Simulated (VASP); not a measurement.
# TiRe (Pm-3m) in VASP: single point with r2SCAN

Aim: the single point of TiRe with r2SCAN.

Program: VASP 6.6.1. These are calculated values, not measurements. Logs are shortened: lines on timing, memory, paths and dates and some standing lists are left out, and cuts for length are marked.

## Step 1: The cell of the first run

The structure is cubic, space group Pm-3m (No. 221). Conventional cell: a = 3.104 Å, b = 3.104 Å, c = 3.104 Å, α = 90.00°, β = 90.00°, γ = 90.00°. Ti (site symmetry m-3m) has 8 Re at 2.69 Å and 6 Ti at 3.10 Å within 3.5 Å. Re (site symmetry m-3m) has 8 Ti at 2.69 Å and 6 Re at 3.10 Å within 3.5 Å.

## Step 2: Single point, r2SCAN

POSCAR

```
TiRe
1.0
    3.1044480367      0.0000000000      0.0000000000
    0.0000000000      3.1044480367      0.0000000000
    0.0000000000      0.0000000000      3.1044480367
Ti Re
1 1
Direct
    0.5000000000      0.5000000000      0.5000000000
    0.0000000000      0.0000000000      0.0000000000
```

INCAR.step1

```
SYSTEM = TiRe
PREC = Accurate ; ENCUT = 660
ISMEAR = 0 ; SIGMA = 0.1
LREAL = .FALSE. ; LASPH = .TRUE.
NELM = 120 ; NBANDS = 16
GGA = PE ; ALGO = Normal
EDIFF = 1E-5 ; LWAVE = .TRUE.
LCHARG = .FALSE. ; GGA_COMPAT = .FALSE.
```

INCAR.step2

```
SYSTEM = TiRe
PREC = Accurate ; ENCUT = 660
EDIFF = 1E-6 ; ISMEAR = 0
SIGMA = 0.1 ; LREAL = .FALSE.
LASPH = .TRUE. ; NELM = 120
ALGO = Normal ; ISIF = 2
LWAVE = .FALSE. ; LCHARG = .TRUE.
METAGGA = R2SCAN ; LMIXTAU = .TRUE.
LELF = .TRUE. ; LVHAR = .TRUE.
NBANDS = 16 ; ISTART = 1
GGA_COMPAT = .FALSE.
```

KPOINTS

```
Automatic mesh
0
G
  7 7 7
  0 0 0
```

Potentials or basis: VASP PAW PBE potentials, release 64 (Ti_sv, Re).

Launch:

```
$ cat potpaw_PBE.64/Ti_sv/POTCAR potpaw_PBE.64/Re/POTCAR > POTCAR
$ cp INCAR.step1 INCAR
$ mpirun -np 1 vasp_std > vasp.out
$ cp INCAR.step2 INCAR
$ mpirun -np 1 vasp_std > vasp.out
```

OUTCAR:

```text
SYSTEM = TiRe
   PREC = Accurate
   ENCUT = 660
   EDIFF = 1E-6
   ISMEAR = 0
   LREAL = .FALSE.
   LASPH = .TRUE.
   NELM = 120
   ISIF = 2
   METAGGA = R2SCAN
   ISTART = 1

 ion  position               nearest neighbor table
   1  0.500  0.500  0.500-   2 2.69   2 2.69   2 2.69   2 2.69   2 2.69   2 2.69   2 2.69   2 2.69

   2  0.000  0.000  0.000-   1 2.69   1 2.69   1 2.69   1 2.69   1 2.69   1 2.69   1 2.69   1 2.69

  LATTYP: Found a simple cubic cell.
 ALAT       =     3.1044480367

  Lattice vectors:

 A1 = (   3.1044480367,   0.0000000000,   0.0000000000)
 A2 = (   0.0000000000,   3.1044480367,   0.0000000000)
 A3 = (   0.0000000000,   0.0000000000,   3.1044480367)

Analysis of symmetry for initial positions (statically):
=====================================================================
 Subroutine PRICEL returns:
 Original cell was already a primitive cell.

 Routine SETGRP: Setting up the symmetry group for a
 simple cubic supercell.

 Subroutine GETGRP returns: Found 48 space group operations
 (whereof 48 operations were pure point group operations)
 out of a pool of 48 trial point group operations.

The static configuration has the point symmetry O_h .

Analysis of symmetry for dynamics (positions and initial velocities):
=====================================================================
 Subroutine PRICEL returns:
 Original cell was already a primitive cell.

 Routine SETGRP: Setting up the symmetry group for a
 simple cubic supercell.

 Subroutine GETGRP returns: Found 48 space group operations
 (whereof 48 operations were pure point group operations)
 out of a pool of 48 trial point group operations.

The dynamic configuration has the point symmetry O_h .

 Subroutine INISYM returns: Found 48 space group operations
 (whereof 48 operations are pure point group operations),
 and found     1 'primitive' translations

----------------------------------------------------------------------------------------

                                     Primitive cell

  volume of cell :      29.9194

  direct lattice vectors                    reciprocal lattice vectors
     3.104448037  0.000000000  0.000000000     0.322118453  0.000000000  0.000000000
     0.000000000  3.104448037  0.000000000     0.000000000  0.322118453  0.000000000
     0.000000000  0.000000000  3.104448037     0.000000000  0.000000000  0.322118453

  length of vectors
     3.104448037  3.104448037  3.104448037     0.322118453  0.322118453  0.322118453

  position of ions in fractional coordinates (direct lattice)
     0.500000000  0.500000000  0.500000000
     0.000000000  0.000000000  0.000000000

  ion indices of the primitive-cell ions
   primitive index   ion index
                 1           1
                 2           2

----------------------------------------------------------------------------------------

 KPOINTS: Automatic mesh

Automatic generation of k-mesh.
 Grid dimensions read from file:
 generate k-points for:    7    7    7

 Generating k-lattice:

  Cartesian coordinates                     Fractional coordinates (reciprocal lattice)
     0.046016922  0.000000000  0.000000000     0.142857143  0.000000000  0.000000000
     0.000000000  0.046016922  0.000000000     0.000000000  0.142857143  0.000000000
     0.000000000  0.000000000  0.046016922     0.000000000  0.000000000  0.142857143

  Length of vectors
     0.046016922  0.046016922  0.046016922

  Shift w.r.t. Gamma in fractional coordinates (k-lattice)
     0.000000000  0.000000000  0.000000000

 Subroutine IBZKPT returns following result:
 ===========================================

 Found     20 irreducible k-points:

 Following reciprocal coordinates:
            Coordinates               Weight
  0.000000  0.000000  0.000000      1.000000
  0.142857  0.000000  0.000000      6.000000
  0.285714  0.000000  0.000000      6.000000
  0.428571  0.000000  0.000000      6.000000
  0.142857  0.142857  0.000000     12.000000
  0.285714  0.142857  0.000000     24.000000
[... 12 lines left out ...]
  0.428571  0.428571  0.285714     24.000000
  0.428571  0.428571  0.428571      8.000000
   k-points           NKPTS =     20   k-points in BZ     NKDIM =     20   number of bands    NBANDS=     16
   number of dos      NEDOS =    301   number of ions     NIONS =      2
   total plane-waves  NPLWV =  21952
   dimension x,y,z NGX =    28 NGY =   28 NGZ =   28
   dimension x,y,z NGXF=    56 NGYF=   56 NGZF=   56
   ions per type =               1   1
   NGX,Y,Z   is equivalent  to a cutoff of  14.99, 14.99, 14.99 a.u.
   NGXF,Y,Z  is equivalent  to a cutoff of  29.99, 29.99, 29.99 a.u.
 SYSTEM =  TiRe
   PREC   = accura    normal or accurate (medium, high low for compatibility)
   ISTART =      1    job   : 0-new  1-cont  2-samecut
   ICHARG =      0    charge: 1-file 2-atom 10-const
   ISPIN  =      1    spin polarized calculation?
   LNONCOLLINEAR =      F non collinear calculations
   LSORBIT =      F    spin-orbit coupling
   LASPH  =      T    aspherical Exc in radial PAW
   ENCUT  =  660.0 eV  48.51 Ry    6.96 a.u.   6.50  6.50  6.50*2*pi/ulx,y,z
   NELM   =    120;   NELMIN=  2; NELMDL=  0     # of ELM steps
   EDIFF  = 0.1E-05   stopping-criterion for ELM
   LREAL  =      F    real-space projection
   EDIFFG = 0.1E-04   stopping-criterion for IOM
   NSW    =      0    number of steps for IOM
   IBRION =     -1    ionic relax: 0-MD 1-quasi-New 2-CG
   NFREE  =      0    steps in history (QN), initial steepest desc. (CG)
   ISIF   =      2    stress and relaxation
   ISYM   =      2    0-nonsym 1-usesym 2-fastsym
   POTIM  = 0.5000    time-step for ionic-motion
   TEBEG  =    0.0;   TEEND  =   0.0 temperature during run
   PSTRESS=    0.0 pullay stress
   NELECT =      19.0000    total number of electrons
   NUPDOWN=      -1.0000    fix difference up-down
   EMIN   =  10.00;   EMAX   =-10.00  energy-range for DOS
   EFERMI =   0.00;   METHOD = LEGACY
   ISMEAR =     0;   SIGMA  =   0.10  broadening in eV -4-tet -1-fermi 0-gaus
   EFERMI_NEDOS =   21; number of points for ismear=-14 and -15
   IALGO  =     38    algorithm
   IMIX   =      4    mixing-type and parameters
     AMIX     =   0.40;   BMIX     =  1.00
     AMIX_MAG =   1.60;   BMIX_MAG =  1.00
  volume/ion in A,a.u.               =      14.96       100.95
  Fermi-wavevector in a.u.,A,eV,Ry     =   1.407154  2.659136 26.940657  1.980082
  Thomas-Fermi vector in A             =   2.529442
   LORBIT       =      0    0 simple, 1 ext, 2 COOP (PROOUT), +10 PAW based schemes
   METAGGA = R2SCAN    functional components
   LHFCALC =     F    Hartree Fock is set to
   AEXX    =    0.0000 exact exchange contribution
   IVDW    =     0    specifies the selected vdW correction
   LEPSILON=     F    determine dielectric tensor
   LRPA    =     F    only Hartree local field effects (RPA)
 non-spin polarized calculation
 Gauss-broadening in eV      SIGMA  =   0.10
  energy-cutoff  :      660.00
  volume of cell :       29.92
 maximum number of plane-waves:      1189
 NGX is ok and might be reduce to    28
   NGX = 13   NGY = 13   NGZ = 13

 number of electron      18.9999997 magnetization

 Free energy of the ion-electron system (eV)
  ---------------------------------------------------
  ext. energy  EPLUGINS =         0.00000000
  ---------------------------------------------------
  free energy    TOTEN  =       -66.29465201 eV

  energy without entropy =      -66.28808031  energy(sigma->0) =      -66.29136616

 E-fermi :   8.1070     XC(G=0): -14.0627

 val. band max:        8.0917823611   @ k =   0.1429   0.0000   0.0000
 cond. band min:       8.1756053660   @ k =   0.0000   0.0000   0.0000
 fundamental gap:      0.0838230049
 Fermi energy:         8.1070381093

 k-point     1 :       0.0000    0.0000    0.0000
  band No.  band energies     occupation
      1     -50.1760      2.00000
      2     -25.3034      2.00000
      3     -25.3034      2.00000
      4     -25.3034      2.00000
      5       0.0987      2.00000
      6       3.8348      2.00000
[... 8 lines left out ...]
     15      13.2185      0.00000
     16      18.2185      0.00000

 k-point     2 :       0.1429    0.0000    0.0000
  band No.  band energies     occupation
      1     -50.1711      2.00000
      2     -25.3501      2.00000
      3     -25.3026      2.00000
      4     -25.3026      2.00000
      5       0.5558      2.00000
      6       4.0693      2.00000
[... 8 lines left out ...]
     15      12.9272      0.00000
     16      16.8531      0.00000

 k-point     3 :       0.2857    0.0000    0.0000
  band No.  band energies     occupation
      1     -50.1602      2.00000
      2     -25.4537      2.00000
      3     -25.3009      2.00000
      4     -25.3009      2.00000
      5       1.7585      2.00000
      6       4.7285      2.00000
[... 8 lines left out ...]
     15      12.1734      0.00000
     16      14.4858      0.00000

 k-point     4 :       0.4286    0.0000    0.0000
  band No.  band energies     occupation
      1     -50.1513      2.00000
      2     -25.5357      2.00000
      3     -25.2996      2.00000
      4     -25.2996      2.00000
      5       3.0808      2.00000
      6       5.4256      2.00000
[... 8 lines left out ...]
     15      12.1474      0.00000
     16      13.0739      0.00000

 k-point     5 :       0.1429    0.1429    0.0000
  band No.  band energies     occupation
      1     -50.1666      2.00000
      2     -25.3554      2.00000
      3     -25.3392      2.00000
      4     -25.3011      2.00000
      5       0.9867      2.00000
      6       4.3116      2.00000
[... 8 lines left out ...]
     15      13.3291      0.00000
     16      17.6127      0.00000

 k-point     6 :       0.2857    0.1429    0.0000
  band No.  band energies     occupation
      1     -50.1565      2.00000
      2     -25.4474      2.00000
      3     -25.3401      2.00000
      4     -25.2976      2.00000
      5       2.0988      2.00000
      6       4.8322      2.00000
[... 8 lines left out ...]
     15      12.9974      0.00000
     16      15.3137      0.00000

 k-point     7 :       0.4286    0.1429    0.0000
  band No.  band energies     occupation
      1     -50.1483      2.00000
      2     -25.5251      2.00000
      3     -25.3360      2.00000
      4     -25.2949      2.00000
      5       3.3006      2.00000
      6       5.1471      2.00000
[... 8 lines left out ...]
     15      12.2061      0.00000
     16      13.2866      0.00000

 k-point     8 :       0.2857    0.2857    0.0000
  band No.  band energies     occupation
      1     -50.1482      2.00000
      2     -25.4427      2.00000
      3     -25.4180      2.00000
      4     -25.2902      2.00000
      5       2.8501      2.00000
      6       4.7561      2.00000
[... 8 lines left out ...]
     15      13.5844      0.00000
     16      15.6058      0.00000

 k-point     9 :       0.4286    0.2857    0.0000
  band No.  band energies     occupation
      1     -50.1416      2.00000
      2     -25.5015      2.00000
      3     -25.4171      2.00000
      4     -25.2843      2.00000
      5       3.4939      2.00000
      6       4.3868      2.00000
[... 8 lines left out ...]
     15      13.2975      0.00000
     16      13.5638      0.00000
[... 96 lines left out ...]
 k-point    15 :       0.4286    0.2857    0.1429
  band No.  band energies     occupation
      1     -50.1381      2.00000
      2     -25.4978      2.00000
      3     -25.4162      2.00000
      4     -25.3239      2.00000
      5       3.9999      2.00000
      6       4.6631      2.00000
[... 8 lines left out ...]
     15      13.3768      0.00000
     16      15.0219      0.00000

 k-point    16 :       0.4286    0.4286    0.1429
  band No.  band energies     occupation
      1     -50.1324      2.00000
      2     -25.4842      2.00000
      3     -25.4808      2.00000
      4     -25.3176      2.00000
      5       4.0012      2.00000
      6       4.1446      2.00000
[... 8 lines left out ...]
     15      14.3632      0.00000
     16      15.0660      0.00000

 k-point    17 :       0.2857    0.2857    0.2857
  band No.  band energies     occupation
      1     -50.1367      2.00000
      2     -25.4197      2.00000
      3     -25.4191      2.00000
      4     -25.4191      2.00000
      5       4.3541      2.00000
      6       5.8270      2.00000
[... 8 lines left out ...]
     15      13.4694      0.00000
     16      19.0470      0.00000

 k-point    18 :       0.4286    0.2857    0.2857
  band No.  band energies     occupation
      1     -50.1303      2.00000
      2     -25.4898      2.00000
      3     -25.4197      2.00000
      4     -25.4066      2.00000
      5       4.8236      2.00000
      6       5.3462      2.00000
[... 8 lines left out ...]
     15      14.8147      0.00000
     16      16.5485      0.00000

 k-point    19 :       0.4286    0.4286    0.2857
  band No.  band energies     occupation
      1     -50.1240      2.00000
      2     -25.4839      2.00000
      3     -25.4836      2.00000
      4     -25.4106      2.00000
      5       4.7512      2.00000
      6       5.5095      2.00000
[... 8 lines left out ...]
     15      15.9570      0.00000
     16      17.0847      0.00000

 k-point    20 :       0.4286    0.4286    0.4286
  band No.  band energies     occupation
      1     -50.1172      2.00000
      2     -25.4859      2.00000
      3     -25.4859      2.00000
      4     -25.4821      2.00000
      5       5.2410      2.00000
      6       5.4905      2.00000
[... 8 lines left out ...]
     15      16.6468      0.00000
     16      18.5580      0.00000

------------------------ aborting loop because EDIFF is reached ----------------------------------------

  FORCE on cell =-STRESS in cart. coord.  units (eV):
  Direction    XX          YY          ZZ          XY          YZ          ZX
  --------------------------------------------------------------------------------------
  -------------------------------------------------------------------------------------
  Total        0.1149042      0.1149042      0.1149042      0.0000000      0.0000000      0.0000000
  in kB        6.1530896      6.1530896      6.1530896      0.0000000      0.0000000      0.0000000
  external PRESSURE =       6.1530896 kB  Pullay stress =       0.0000000 kB

 VOLUME and BASIS-vectors are now :
 -----------------------------------------------------------------------------
  energy-cutoff  :      660.00
  volume of cell :       29.92
      direct lattice vectors                 reciprocal lattice vectors
     3.104448037  0.000000000  0.000000000     0.322118453  0.000000000  0.000000000
     0.000000000  3.104448037  0.000000000     0.000000000  0.322118453  0.000000000
     0.000000000  0.000000000  3.104448037     0.000000000  0.000000000  0.322118453

 POSITION                                       TOTAL-FORCE (eV/Angst)
 -----------------------------------------------------------------------------------
      1.55222      1.55222      1.55222         0.000000      0.000000      0.000000
      0.00000      0.00000      0.00000         0.000000      0.000000      0.000000
 -----------------------------------------------------------------------------------
    total drift:                                0.000000      0.000000      0.000000

  FREE ENERGIE OF THE ION-ELECTRON SYSTEM (eV)
  ---------------------------------------------------
  free  energy   TOTEN  =       -66.2946520062 eV

  energy  without entropy=      -66.2880803140  energy(sigma->0) =      -66.29136616
```

Run time: 78 s. Hardware: 1 thread of Intel Xeon (Emerald Rapids), shared host; peak memory 0.17 GiB.

Results:

* Free energy: -66.2947 eV
* Pressure: 0.6 GPa
* Band gap on the k mesh: zero (an odd number of electrons rules out a gap without spin polarisation)

Caveat: the PAW data sets were made with another functional, which shifts forces and pressure a little; spin-orbit coupling is left out, which moves the levels of the heavy elements.

The gap in the log of VASP goes by the Fermi energy; the results here count the filled bands.